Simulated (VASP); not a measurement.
Rb3Hg: single point with PBEsol

Crystal: Rb3Hg.

```
CELL_PARAMETERS angstrom
6.52178 0.00000 0.00000
0.00000 6.61673 0.00000
0.00000 0.00000 6.61673
ATOMIC_POSITIONS crystal
Rb 0.00000 0.50000 0.50000
Rb 0.46649 0.00000 0.50000
Rb 0.53351 0.50000 0.00000
Hg 0.00000 0.00000 0.00000
```

The cell comes from a database or a generator and needn't be the stable form of this composition.

The cell isn't the ideal one: strained and moved within a subgroup.

- Program: VASP 6.6.1
- Task: single point
- Functional: PBEsol
- Potentials or basis: VASP PAW PBE potentials, release 64 (Rb_sv, Hg)
- Cutoff: 520 eV
- k mesh: 6 × 6 × 6
- Occupations: gaussian, width 0.1 eV
- Spin: no spin polarisation
- Dipole correction: no
- Further INCAR settings: ALGO = Fast; EDIFF = 1e-07; NBANDS = 28

The pressure is -0.6 GPa. The largest force is 0.033 eV/Å. The band gap on the k mesh is none (metal or under the smearing width).

Forces on the atoms (eV/Å):
```
Rb   0.000  0.000  0.000
Rb   0.033  0.000  0.000
Rb  -0.033  0.000  0.000
Hg   0.000  0.000  0.000
```

Levels at points of the mesh, in eV from the Fermi level:
```csv
k point,band 16,band 17,band 18,band 19,band 20,band 21,band 22,band 23
"(0.00, 0.00, 0.00)",-6.87,-6.87,-4.40,-0.99,1.04,1.04,1.08,1.31
"(0.50, 0.00, 0.00)",-6.87,-6.87,-4.22,-1.26,0.77,0.86,0.96,0.96
"(0.00, 0.50, 0.00)",-6.87,-6.87,-4.23,-1.30,0.79,0.83,0.94,1.01
"(0.50, 0.50, 0.00)",-6.87,-6.86,-4.13,-0.49,-0.47,-0.06,0.99,2.08
"(0.00, 0.50, 0.50)",-6.87,-6.87,-4.14,-0.50,-0.50,-0.10,1.08,2.20
"(0.50, 0.50, 0.50)",-6.87,-6.87,-4.12,0.33,0.33,0.34,0.53,0.53
```

It took 4.3 min on 1 thread of AMD EPYC 9R14 (Zen 4) (shared host), peak memory 0.49 GiB.

Caveat: the PAW data sets were made with another functional, which shifts forces and pressure a little. The run has no spin-orbit coupling, so splittings on Hg are missing.
